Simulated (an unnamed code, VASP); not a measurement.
# Cross-check of HfO2 between VASP and the unnamed code

Aim: how closely do two programs agree when they are given the same cell, functional and k mesh? The cell is taken from a series of runs on this material, whose earlier steps may have relaxed, scaled, displaced or heated it; both programs get it as it stands.

Main program and level: unnamed code; plane waves, with VASP 6.6.1 beside it; LDA.

## 1. Set-up

The structure is tetragonal, space group P4_2/nmc (No. 137). Conventional cell: a = 3.528 Å, b = 3.528 Å, c = 5.079 Å, α = 90.00°, β = 90.00°, γ = 90.00°. Nearest to O lie 4 Hf at 2.05 to 2.31 Å. Nearest to Hf lie 8 O at 2.05 to 2.31 Å. Farther neighbours and most contacts between anions are not listed.

## 2. The unnamed code: zone-centre phonons, LDA

The unnamed code runs on its PAW soft_1 files.

Second derivatives magnify differences that forces hide, and they need a tight electronic threshold.

File input.yaml:

```yaml
crystal:
  lattice:
    - [3.5280216301, 0.0, 0.0]
    - [0.0, 3.5280216301, 0.0]
    - [0.0, 0.0, 5.0794382958]
  atoms:
    - { symbol: O, position: [0.0, 0.5, 0.7057642484] }
    - { symbol: O, position: [0.5, 0.0, 0.7942357516] }
    - { symbol: O, position: [0.5, 0.0, 0.2942357516] }
    - { symbol: O, position: [0.0, 0.5, 0.2057642484] }
    - { symbol: Hf, position: [0.5, 0.5, 0.5] }
    - { symbol: Hf, position: [0.0, 0.0, 0.0] }
kpoints:
  mp_grid: { grid: [8, 8, 6] }
hamiltonian:
  xc: lda
  pseudopotentials: { kind: paw, paw: { folder: soft_1 }, xc_functional: pbe }
scf:
  occupations: { method: fixed }
output:
  eigenvalues: true
phonons:
  method: dfpt
  dielectric: true
  rigid_motions: translations
```

Run with:

```sh
> dft run input.yaml --threads 8 --pin off --max-ram 16384MiB --backend cpu --events-out ev --progress --plain --runs-dir out
```

Numbers of over 12 decimals in the logs are rounded to 6 here.

What it wrote:

```text
Engine: dft, aarch64-unknown-linux-gnu
Pseudopotentials: kind: paw
Pseudopotential: O, paw, valence charge 6, recommended cutoff 420 eV (normal), soft_1/O.paw
Pseudopotential: Hf, paw, valence charge 26, recommended cutoff 420 eV (normal), soft_1/Hf.paw
Functional definition: SPW92
  exchange = slater_x
  correlation = pw_c
Crystal: 6 atoms, lattice volume = 63.223 Å³
Basis set: ecut = 420 eV, 1245 PW (Γ), exchange–correlation on 48×48×72 points (8 copies of the dense FFT grid, shifted against one another)
Bands: 46, of which v1, the nominal top of the filled ones, is band 38 counted from 1 (37 counted from 0)
Symmetry: 16 space group operations
k-points: 196 of 384 (irreducible under 1 space group operation, time reversal used)
Non-local potential: O, projectors of the file, l = 0: 2, l = 1: 2, l = 2: 1
Non-local potential: Hf, projectors of the file, l = 0: 3, l = 1: 2, l = 2: 2, l = 3: 3
PAW form: soft (Blöchl's): semilocal exchange-correlation on the pseudo side does not see the compensation charge
PAW frozen core: O, regenerated for the run's functional, and the local potential with it (the file was generated under x = pbe(κ = 0.804, μ = 0.219515), c = pbe(β = 0.066725))
PAW frozen core: Hf, regenerated for the run's functional, and the local potential with it (the file was generated under x = pbe(κ = 0.804, μ = 0.219515), c = pbe(β = 0.066725))
PAW one-centre angular grid: O, 110 points (default); XC on 64 Gauss nodes
PAW one-centre angular grid: Hf, 590 points (default); XC on 64 Gauss nodes
Initial density: superposition of atomic densities (chi_scale 0.1, normalization cell, long waves kept (reshape's long-wave potential 0.00 eV rms))
Initial wavefunctions: pseudopotential atomic-orbital guess
Functional: x = slater, c = lda
SCF iter   1: F=—  HF=-33188.887948 eV  |F-HF|=—  |Δ(HF+E_count)|=         —  Δρ=9.27e-2  dr2=4.26e0  ethr=3.10e-3  ⟨swp⟩=4.2  Hψ=25061  notcnv=0  defer=827
preconditioner: auto → Resta (q_TF=auto, 2.813 Å⁻¹)  ε∞=5.2  [insulator: Δε(μ)=3.678 eV  Ē_g=19.451 eV  n_scr=28 (ndim 8)  ℏωp=39.6 eV  f_vac=0.000  ε∞_Penn≈5.2]
SCF iter   2: F=—  HF=-33187.806029 eV  |F-HF|=—  |Δ(HF+E_count)|=    1.08e0  Δρ=4.29e-2  dr2=1.03e0  ethr=3.10e-3  ⟨swp⟩=2.0  Hψ=18388  notcnv=0  defer=872
SCF iter   3: F=—  HF=-33187.465029 eV  |F-HF|=—  |Δ(HF+E_count)|=   3.41e-1  Δρ=2.19e-2  dr2=2.90e-1  ethr=1.35e-3  ⟨swp⟩=2.0  Hψ=14338  notcnv=0  defer=1130
SCF iter   4: F=—  HF=-33187.361552 eV  |F-HF|=—  |Δ(HF+E_count)|=   1.03e-1  Δρ=7.72e-3  dr2=2.72e-2  ethr=3.81e-4  ⟨swp⟩=2.1  Hψ=16242  notcnv=0  defer=1107
SCF iter   5: F=—  HF=-33187.370863 eV  |F-HF|=—  |Δ(HF+E_count)|=   9.31e-3  Δρ=3.98e-3  dr2=9.30e-3  ethr=3.58e-5  ⟨swp⟩=2.0  Hψ=14513  notcnv=0  defer=1176
SCF iter   6: F=—  HF=-33187.366510 eV  |F-HF|=—  |Δ(HF+E_count)|=   4.35e-3  Δρ=8.08e-4  dr2=3.47e-4  ethr=1.22e-5  ⟨swp⟩=2.0  Hψ=16107  notcnv=0  defer=1172
SCF iter   7: F=—  HF=-33187.367103 eV  |F-HF|=—  |Δ(HF+E_count)|=   5.92e-4  Δρ=4.87e-4  dr2=1.09e-4  ethr=4.56e-7  ⟨swp⟩=2.0  Hψ=15768  notcnv=0  defer=789
SCF iter   8: F=—  HF=-33187.367102 eV  |F-HF|=—  |Δ(HF+E_count)|=   9.46e-7  Δρ=5.39e-5  dr2=1.17e-6  ethr=1.43e-7  ⟨swp⟩=2.0  Hψ=15702  notcnv=0  defer=766
SCF iter   9: F=—  HF=-33187.367102 eV  |F-HF|=—  |Δ(HF+E_count)|=   1.08e-7  Δρ=6.91e-6  dr2=1.89e-8  ethr=1.54e-9  ⟨swp⟩=2.2  Hψ=16205  notcnv=0  defer=764
SCF iter  10: F=—  HF=-33187.367102 eV  |F-HF|=—  |Δ(HF+E_count)|=   1.22e-8  Δρ=7.04e-7  dr2=1.54e-10  ethr=2.48e-11  ⟨swp⟩=2.4  Hψ=15210  notcnv=0  defer=764
SCF iter  11: F=-33187.367102 eV  HF=-33187.367102 eV  |F-HF|=0.00e0  |Δ(HF+E_count)|=  1.16e-10  Δρ=1.41e-7  dr2=8.15e-12  ethr=1.00e-12  ⟨swp⟩=15.2  Hψ=63178  notcnv=0
SCF 1 converged in 11 iterations: F = -33187.367102 eV  dr2 = 8.15e-12
  greatest PAW one-centre occupation: 0.999 electrons in one spin orbital (limit 2), on the Hf atom at site 5 (counted from 0), in its partial waves of l = 3
DFPT response loops at Γ: preconditioner auto → Resta (q_TF=auto, 2.813 Å⁻¹)  ε∞=3.7 (no band partly filled); β = 1.00, the filter's whole step (`scf.mixing.beta` (0.50) is not read by the response loops at its default; to damp them type it under 1.00, their step now; it binds the ground state too); Broyden in place of MSR1
SCF converged after 11 iterations
Free energy (F): -33187.367102 eV
Harris-Foulkes:  -33187.367102 eV  (|F-HF|=0.00e0)
Internal energy: -33187.367102 eV  (E = F + TS)
E sigma→0 (E₀):  -33187.367102 eV
Fermi energy:    14.363188 eV
--- Per-component energies (eV) ---
  E_band       = 33.276329
  E_kinetic    = 1489.725213
  E_local      = -13863.990855  (includes V_loc(G=0)·N_el)
  E_nonlocal   = 374.817583
  E_hartree    = 6614.972414
  E_xc         = -812.122751
  E_vxc        = -874.446130  (∫ρ·V_xc dr)
  E_paw        = -15523.258236  (= ΣΔE_a)
  E_vpaw       = -322.777425  (= ΣTr[D̂ρ^β])
  E_aug_tail   = 0.003154  (compensation charges beyond the density's cutoff)
  E_ewald      = -11472.815485
  E_core_change = 5.301862  (= ΣΔE_core)
  E_smearing   = -0.000000  (= −TS)
  E_closure    = -0.000000  (closes the sum)
  Σ components = -33187.367102   (vs F -33187.367102, Δ=0.00e0)
--- Band table (eV; the first three rows and the last of 196) ---
  k-point 0: bands = [... 34 lower, 13.8571, 14.1998, 14.2018, 14.2018, 18.8244, 18.8757, 19.9598, 20.4946, ... 4 higher]
  k-point 1: bands = [... 34 lower, 13.2885, 13.7987, 14.2217, 14.2217, 18.9649, 18.9842, 19.9935, 20.3598, ... 4 higher]
  k-point 2: bands = [... 34 lower, 13.6073, 13.6073, 14.2594, 14.2594, 19.2196, 19.3940, 20.0170, 20.0302, ... 4 higher]
  k-point 195: bands = [... 34 lower, 12.9302, 12.9302, 14.3632, 14.3632, 20.2377, 20.2377, 20.3708, 20.3708, ... 4 higher]
--- Phonons (Γ-DFPT): 5 representative perturbations + reference, on 196 of 384 k-points (Σ response iterations 23) ---
  k mesh reduced under 1 symmetry operation, with k and −k counted as one. Each operation leaves every solved perturbation unchanged. A smaller set is not considered because the run solves the response to a homogeneous field
  ASR residual: 6.973e-5 → 0.000e0 eV/Å²; symmetrization residual: 1.186e-5 eV/Å²
  ASR residual per site (eV/Å²): 6.97e-5 6.97e-5 6.97e-5 6.97e-5 4.39e-5 4.39e-5
  Γ frequencies (cm⁻¹): 0.00 0.00 0.00 107.36 107.36 117.27 117.27 237.50 287.61 326.34 467.55 467.55 470.51 470.51 612.79 679.59 681.81 681.81
  ε∞ (high-frequency dielectric tensor):
        5.375808     0.000000     0.000000
        0.000000     5.375808     0.000000
        0.000000     0.000000     4.927775
  ε⁰ (static dielectric tensor: ions relaxed, cell fixed):
       62.490021    -0.000000    -0.000000
       -0.000000    62.490021    -0.000000
       -0.000000    -0.000000    18.195747
  ε⁰ − ε∞ (ionic part):
       57.114213    -0.000000    -0.000000
       -0.000000    57.114213    -0.000000
       -0.000000    -0.000000    13.267972
  softest optical mode at Γ: 107.36 cm⁻¹; the repairs (sum rule, projections) moved no ω² at Γ by more than (2.19 cm⁻¹)²
  Born effective charges Z* (e; rows j = field, columns β = displacement):
    site 0:
        -3.38523    0.00000    0.00000
         0.00000   -2.18416    0.00000
         0.00000    0.00000   -2.48150
    site 1:
        -3.38523    0.00000    0.00000
         0.00000   -2.18416    0.00000
        -0.00000    0.00000   -2.48150
    site 2:
        -2.18416    0.00000    0.00000
         0.00000   -3.38523    0.00000
         0.00000    0.00000   -2.48150
    site 3:
        -2.18416    0.00000    0.00000
         0.00000   -3.38523    0.00000
         0.00000    0.00000   -2.48150
    site 4:
         5.56940    0.00000    0.00000
         0.00000    5.56940    0.00000
         0.00000    0.00000    4.96300
    site 5:
[...]
Z* charge neutrality: 4.215e-6 e pre-enforcement
  k-mesh period / interband length: 30.5 Å / 1.46 Å = 20.85 at k = (0.0000, 0.0000, 0.0000), direct gap 4.623 eV — 14 or more, which is no proof of convergence
  optical modes at Γ without the LO–TO term, one row a degenerate level:
      ω (cm⁻¹)  modes    IR ((D/Å)²/amu)
[...]
optical modes at Γ + LO–TO along q̂ = [1.0000, 0.0000, 0.0000]:
      ω (cm⁻¹)  modes    IR ((D/Å)²/amu)
[...]
optical modes at Γ + LO–TO along q̂ = [0.0000, 1.0000, 0.0000]:
      ω (cm⁻¹)  modes    IR ((D/Å)²/amu)
[...]
optical modes at Γ + LO–TO along q̂ = [0.0000, 0.0000, 1.0000]:
      ω (cm⁻¹)  modes    IR ((D/Å)²/amu)
[...]
237.50      1             0.0000
        287.61      1             0.0000
        467.55      2            67.3285
        470.51      2             0.0000
        612.79      1             0.0000
        627.10      1            41.8864
        679.59      1             0.0000
        681.81      2             0.0000
```

Run time: 1.7 min. Hardware: 8 threads of Arm Neoverse V2, shared host; peak memory 2.4 GiB.

(Continued in part 2 of 3.)

[Lines on the potential files, build, host, timing and source positions are cut from VASP's logs without a mark.]

[Logs are printed without paths, hosts, clocks, repeated set-up lines and the standing remarks that a program may print on its own settings, such as how far it seeks lower states.]

[Hosts, paths, dates, database ids (printed as entryN), source tags and the programs' standing remarks are cut or masked in the printed files.]

[VASP runs that did not converge can be left out without a line of their own.]
